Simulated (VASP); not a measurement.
# BaSn5 (P6/mmm) in VASP: single point with PBEsol

Aim: the single point of BaSn5 with PBEsol.

Program: VASP 6.6.1. These are calculated values, not measurements. Logs are shortened: lines on timing, memory, paths and dates and some standing lists are left out, and cuts for length are marked.

**1. The cell of the first run**

It takes space group P6/mmm (No. 191, hexagonal). Conventional cell: a = 5.338 Å, b = 5.338 Å, c = 7.047 Å, α = 90.00°, β = 90.00°, γ = 120.00°. Ba (site symmetry 6/mmm) has 14 Sn at 3.52 to 3.70 Å within 4.6 Å. Within 3.9 Å of Sn (site symmetry 3m) lie 7 Sn at 2.96 to 3.42 Å and 3 Ba at 3.70 Å. Within 4.5 Å of Sn (site symmetry 6/mmm) lie 12 Sn at 3.42 Å and 2 Ba at 3.52 Å.

**2. Single point, PBEsol**

Contents of INCAR:

```
SYSTEM = BaSn5
  PREC = Accurate
  ENCUT = 520
  EDIFF = 1E-7
  ISMEAR = 0
  SIGMA = 0.1
  LREAL = .FALSE.
  LASPH = .TRUE.
  NELM = 100
  ALGO = Normal
  ISIF = 2
  LWAVE = .FALSE.
  LCHARG = .FALSE.
  GGA = PS
  NBANDS = 49
```

Contents of KPOINTS:

```
regular mesh
0
G
  9 9 6
  0 0 0
```

Contents of POSCAR:

```
BaSn5
1.0
    5.3381974170      0.0000000000      0.0000000000
   -2.6690987085      4.6230145736      0.0000000000
    0.0000000000      0.0000000000      7.0471134226
Ba Sn
1 5
Direct
    0.0000000000      0.0000000000      0.5000000000
    0.6666666667      0.3333333333      0.7899664243
    0.0000000000      0.0000000000      0.0000000000
    0.6666666667      0.3333333333      0.2100335757
    0.3333333333      0.6666666667      0.2100335757
    0.3333333333      0.6666666667      0.7899664243
```

Potentials or basis: VASP PAW PBE potentials, release 64 (Ba_sv, Sn_d).

Started as:

```sh
$ cat potpaw_PBE.64/Ba_sv/POTCAR potpaw_PBE.64/Sn_d/POTCAR > POTCAR
$ mpirun -np 1 vasp_std > vasp.out
```

OUTCAR:

```text
SYSTEM = BaSn5
   PREC = Accurate
   ENCUT = 520
   EDIFF = 1E-7
   ISMEAR = 0
   LREAL = .FALSE.
   LASPH = .TRUE.
   NELM = 100
   ISIF = 2
   GGA = PS

 ion  position               nearest neighbor table
   1  0.000  0.000  0.500-   3 3.52   3 3.52   4 3.70   5 3.70   6 3.70   2 3.70   2 3.70   4 3.70
                             5 3.70   6 3.70   2 3.70   4 3.70   5 3.70   6 3.70
   2  0.667  0.333  0.790-   4 2.96   6 3.08   6 3.08   6 3.08   3 3.42   3 3.42   3 3.42   1 3.70
                             1 3.70   1 3.70
   3  0.000  0.000  0.000-   2 3.42   4 3.42   5 3.42   6 3.42   2 3.42   4 3.42   5 3.42   6 3.42
                             2 3.42   4 3.42   5 3.42   6 3.42   1 3.52   1 3.52
   4  0.667  0.333  0.210-   2 2.96   5 3.08   5 3.08   5 3.08   3 3.42   3 3.42   3 3.42   1 3.70
                             1 3.70   1 3.70
   5  0.333  0.667  0.210-   6 2.96   4 3.08   4 3.08   4 3.08   3 3.42   3 3.42   3 3.42   1 3.70
                             1 3.70   1 3.70
   6  0.333  0.667  0.790-   5 2.96   2 3.08   2 3.08   2 3.08   3 3.42   3 3.42   3 3.42   1 3.70
                             1 3.70   1 3.70

  LATTYP: Found a hexagonal cell.
 ALAT       =     5.3381974170
 C/A-ratio  =     1.3201297877

  Lattice vectors:

 A1 = (   5.3381974170,   0.0000000000,   0.0000000000)
 A2 = (  -2.6690987085,   4.6230145736,   0.0000000000)
 A3 = (   0.0000000000,   0.0000000000,   7.0471134226)

Analysis of symmetry for initial positions (statically):
=====================================================================
 Subroutine PRICEL returns:
 Original cell was already a primitive cell.

 Routine SETGRP: Setting up the symmetry group for a
 hexagonal supercell.

 Subroutine GETGRP returns: Found 24 space group operations
 (whereof 24 operations were pure point group operations)
 out of a pool of 24 trial point group operations.

The static configuration has the point symmetry D_6h.

Analysis of symmetry for dynamics (positions and initial velocities):
=====================================================================
 Subroutine PRICEL returns:
 Original cell was already a primitive cell.

 Routine SETGRP: Setting up the symmetry group for a
 hexagonal supercell.

 Subroutine GETGRP returns: Found 24 space group operations
 (whereof 24 operations were pure point group operations)
 out of a pool of 24 trial point group operations.

The dynamic configuration has the point symmetry D_6h.

 Subroutine INISYM returns: Found 24 space group operations
 (whereof 24 operations are pure point group operations),
 and found     1 'primitive' translations

----------------------------------------------------------------------------------------

                                     Primitive cell

  volume of cell :     173.9126

  direct lattice vectors                    reciprocal lattice vectors
     5.338197417  0.000000000  0.000000000     0.187329153  0.108154537  0.000000000
    -2.669098708  4.623014574  0.000000000     0.000000000  0.216309074  0.000000000
     0.000000000  0.000000000  7.047113423     0.000000000  0.000000000  0.141902073

  length of vectors
     5.338197417  5.338197417  7.047113423     0.216309074  0.216309074  0.141902073

  position of ions in fractional coordinates (direct lattice)
     0.000000000  0.000000000  0.500000000
     0.666666667  0.333333333  0.789966424
     0.000000000  0.000000000  0.000000000
     0.666666667  0.333333333  0.210033576
     0.333333333  0.666666667  0.210033576
     0.333333333  0.666666667  0.789966424

  ion indices of the primitive-cell ions
   primitive index   ion index
                 1           1
                 2           2
                 3           3
                 4           4
                 5           5
                 6           6

----------------------------------------------------------------------------------------

 KPOINTS: regular mesh

Automatic generation of k-mesh.
 Grid dimensions read from file:
 generate k-points for:    9    9    6

 Generating k-lattice:

  Cartesian coordinates                     Fractional coordinates (reciprocal lattice)
     0.020814350  0.012017171  0.000000000     0.111111111  0.000000000  0.000000000
     0.000000000  0.024034342  0.000000000     0.000000000  0.111111111  0.000000000
     0.000000000  0.000000000  0.023650345     0.000000000  0.000000000  0.166666667

  Length of vectors
     0.024034342  0.024034342  0.023650345

  Shift w.r.t. Gamma in fractional coordinates (k-lattice)
     0.000000000  0.000000000  0.000000000

 Subroutine IBZKPT returns following result:
 ===========================================

 Found     48 irreducible k-points:

 Following reciprocal coordinates:
            Coordinates               Weight
  0.000000  0.000000  0.000000      1.000000
  0.111111 -0.000000  0.000000      6.000000
  0.222222 -0.000000  0.000000      6.000000
  0.333333 -0.000000  0.000000      6.000000
  0.444444 -0.000000  0.000000      6.000000
  0.111111  0.111111  0.000000      6.000000
[... 16 lines left out ...]
  0.333333  0.222222  0.166667     24.000000
  0.333333  0.333333  0.166667      4.000000
 [... further k-points ...]
   k-points           NKPTS =     48   k-points in BZ     NKDIM =     48   number of bands    NBANDS=     49
   number of dos      NEDOS =    301   number of ions     NIONS =      6
   total plane-waves  NPLWV =  86400
   dimension x,y,z NGX =    40 NGY =   40 NGZ =   54
   dimension x,y,z NGXF=    80 NGYF=   80 NGZF=  108
   ions per type =               1   5
   NGX,Y,Z   is equivalent  to a cutoff of  12.46, 12.46, 12.74 a.u.
   NGXF,Y,Z  is equivalent  to a cutoff of  24.91, 24.91, 25.48 a.u.
 SYSTEM =  BaSn5
   PREC   = accura    normal or accurate (medium, high low for compatibility)
   ISTART =      0    job   : 0-new  1-cont  2-samecut
   ICHARG =      2    charge: 1-file 2-atom 10-const
   ISPIN  =      1    spin polarized calculation?
   LNONCOLLINEAR =      F non collinear calculations
   LSORBIT =      F    spin-orbit coupling
   LASPH  =      T    aspherical Exc in radial PAW
   ENCUT  =  520.0 eV  38.22 Ry    6.18 a.u.   9.93  9.93 13.10*2*pi/ulx,y,z
   NELM   =    100;   NELMIN=  2; NELMDL= -5     # of ELM steps
   EDIFF  = 0.1E-06   stopping-criterion for ELM
   LREAL  =      F    real-space projection
   EDIFFG = 0.1E-05   stopping-criterion for IOM
   NSW    =      0    number of steps for IOM
   IBRION =     -1    ionic relax: 0-MD 1-quasi-New 2-CG
   NFREE  =      0    steps in history (QN), initial steepest desc. (CG)
   ISIF   =      2    stress and relaxation
   ISYM   =      2    0-nonsym 1-usesym 2-fastsym
   POTIM  = 0.5000    time-step for ionic-motion
   TEBEG  =    0.0;   TEEND  =   0.0 temperature during run
   PSTRESS=    0.0 pullay stress
   NELECT =      80.0000    total number of electrons
   NUPDOWN=      -1.0000    fix difference up-down
   EMIN   =  10.00;   EMAX   =-10.00  energy-range for DOS
   EFERMI =   0.00;   METHOD = LEGACY
   ISMEAR =     0;   SIGMA  =   0.10  broadening in eV -4-tet -1-fermi 0-gaus
   EFERMI_NEDOS =   21; number of points for ismear=-14 and -15
   IALGO  =     38    algorithm
   IMIX   =      4    mixing-type and parameters
     AMIX     =   0.40;   BMIX     =  1.00
     AMIX_MAG =   1.60;   BMIX_MAG =  1.00
  volume/ion in A,a.u.               =      28.99       195.60
  Fermi-wavevector in a.u.,A,eV,Ry     =   1.263750  2.388141 21.729370  1.597064
  Thomas-Fermi vector in A             =   2.397091
   LORBIT       =      0    0 simple, 1 ext, 2 COOP (PROOUT), +10 PAW based schemes
   GGA     = PS    functional components
   LHFCALC =     F    Hartree Fock is set to
   AEXX    =    0.0000 exact exchange contribution
   IVDW    =     0    specifies the selected vdW correction
   LEPSILON=     F    determine dielectric tensor
   LRPA    =     F    only Hartree local field effects (RPA)
 non-spin polarized calculation
 Gauss-broadening in eV      SIGMA  =   0.10
  energy-cutoff  :      520.00
  volume of cell :      173.91
 maximum number of plane-waves:      4712
 NGX is ok and might be reduce to    40
   NGX = 19   NGY = 19   NGZ = 27

 number of electron      80.0000015 magnetization

 Free energy of the ion-electron system (eV)
  ---------------------------------------------------
  ext. energy  EPLUGINS =         0.00000000
  ---------------------------------------------------
  free energy    TOTEN  =       -25.55149821 eV

  energy without entropy =      -25.54343766  energy(sigma->0) =      -25.54746794

 E-fermi :   6.9484     XC(G=0): -10.1899

 val. band max:        6.9234658687   @ k =   0.1111   0.1111   0.0000
 cond. band min:       7.0011379228   @ k =   0.3333   0.1111   0.5000
 fundamental gap:      0.0776720541
 Fermi energy:         6.9484397437

 k-point     1 :       0.0000    0.0000    0.0000
  band No.  band energies     occupation
      1     -21.0959      2.00000
      2     -14.5145      2.00000
      3     -14.4642      2.00000
      4     -14.4642      2.00000
      5     -14.4093      2.00000
      6     -14.4093      2.00000
[... 41 lines left out ...]
     48       9.5519      0.00000
     49      10.6115      0.00000

 k-point     2 :       0.1111   -0.0000    0.0000
  band No.  band energies     occupation
      1     -21.0955      2.00000
      2     -14.5133      2.00000
      3     -14.4618      2.00000
      4     -14.4581      2.00000
      5     -14.4238      2.00000
      6     -14.4193      2.00000
[... 41 lines left out ...]
     48       9.6910      0.00000
     49      10.4922      0.00000

 k-point     3 :       0.2222   -0.0000    0.0000
  band No.  band energies     occupation
      1     -21.0946      2.00000
      2     -14.5101      2.00000
      3     -14.4550      2.00000
      4     -14.4531      2.00000
      5     -14.4419      2.00000
      6     -14.4367      2.00000
[... 41 lines left out ...]
     48      10.2741      0.00000
     49      10.3611      0.00000

 k-point     4 :       0.3333   -0.0000    0.0000
  band No.  band energies     occupation
      1     -21.0935      2.00000
      2     -14.5062      2.00000
      3     -14.4734      2.00000
      4     -14.4588      2.00000
      5     -14.4549      2.00000
      6     -14.4428      2.00000
[... 977 lines left out ...]
     48      10.9337      0.00000
     49      11.1932      0.00000

 k-point    23 :       0.3333    0.2222    0.1667
  band No.  band energies     occupation
      1     -21.0925      2.00000
      2     -14.4990      2.00000
      3     -14.4871      2.00000
      4     -14.4799      2.00000
      5     -14.4778      2.00000
      6     -14.4355      2.00000
[... 41 lines left out ...]
     48      11.0065      0.00000
     49      11.3256      0.00000

 k-point    24 :       0.3333    0.3333    0.1667
  band No.  band energies     occupation
      1     -21.0923      2.00000
      2     -14.4945      2.00000
      3     -14.4892      2.00000
      4     -14.4892      2.00000
      5     -14.4805      2.00000
      6     -14.4372      2.00000
[... 41 lines left out ...]
     48      10.8806      0.00000
     49      11.1390      0.00000

 [... further k-points ...]

------------------------ aborting loop because EDIFF is reached ----------------------------------------

  FORCE on cell =-STRESS in cart. coord.  units (eV):
  Direction    XX          YY          ZZ          XY          YZ          ZX
  --------------------------------------------------------------------------------------
  -------------------------------------------------------------------------------------
  Total        0.2258203      0.2258203      0.2635953     -0.0000000     -0.0000000      0.0000000
  in kB        2.0803789      2.0803789      2.4283825     -0.0000000     -0.0000000      0.0000000
  external PRESSURE =       2.1963801 kB  Pullay stress =       0.0000000 kB

 VOLUME and BASIS-vectors are now :
 -----------------------------------------------------------------------------
  energy-cutoff  :      520.00
  volume of cell :      173.91
      direct lattice vectors                 reciprocal lattice vectors
     5.338197417  0.000000000  0.000000000     0.187329153  0.108154537  0.000000000
    -2.669098708  4.623014574  0.000000000     0.000000000  0.216309074  0.000000000
     0.000000000  0.000000000  7.047113423     0.000000000  0.000000000  0.141902073

 POSITION                                       TOTAL-FORCE (eV/Angst)
 -----------------------------------------------------------------------------------
      0.00000      0.00000      3.52356        -0.000000     -0.000000      0.000000
      2.66910      1.54100      5.56698        -0.000000      0.000000      0.018996
      0.00000      0.00000      0.00000        -0.000000     -0.000000      0.000000
      2.66910      1.54100      1.48013        -0.000000      0.000000     -0.018996
     -0.00000      3.08201      1.48013         0.000000     -0.000000     -0.018996
     -0.00000      3.08201      5.56698         0.000000     -0.000000      0.018996
 -----------------------------------------------------------------------------------
    total drift:                               -0.000000     -0.000000      0.000000

  FREE ENERGIE OF THE ION-ELECTRON SYSTEM (eV)
  ---------------------------------------------------
  free  energy   TOTEN  =       -25.5514982113 eV

  energy  without entropy=      -25.5434376600  energy(sigma->0) =      -25.54746794
```

Run time: 7.1 min. Hardware: 1 thread of Intel Xeon Platinum 8375C at 2.90GHz (Ice Lake), shared host; peak memory 0.48 GiB.

What came out:

```
Free energy            : -25.5515 eV
Pressure               : 0.2 GPa
Largest force          : 0.019 eV/Å
Band gap on the k mesh : zero (bands 40 and 41 overlap by 2.48 eV)
```

Forces on the atoms (eV/Å):
```
Ba   0.000  0.000  0.000
Sn   0.000  0.000  0.019
Sn   0.000  0.000  0.000
Sn   0.000  0.000 -0.019
Sn   0.000  0.000 -0.019
Sn   0.000  0.000  0.019
```

Levels at points of the mesh, in eV from the Fermi level:
```
           k point  band 37  band 38  band 39  band 40  band 41  band 42  band 43  band 44
(0.00, 0.00, 0.00)    -2.77    -1.77    -1.77    -0.85    -0.85     0.06     0.40     0.40
(0.00, 0.00, 0.50)    -2.07    -2.07    -1.78    -1.74    -1.74    -1.50     0.94     1.84
```

Caveat: the PAW data sets were made with another functional, which shifts forces and pressure a little; spin-orbit coupling is left out, which moves the levels of the heavy elements.
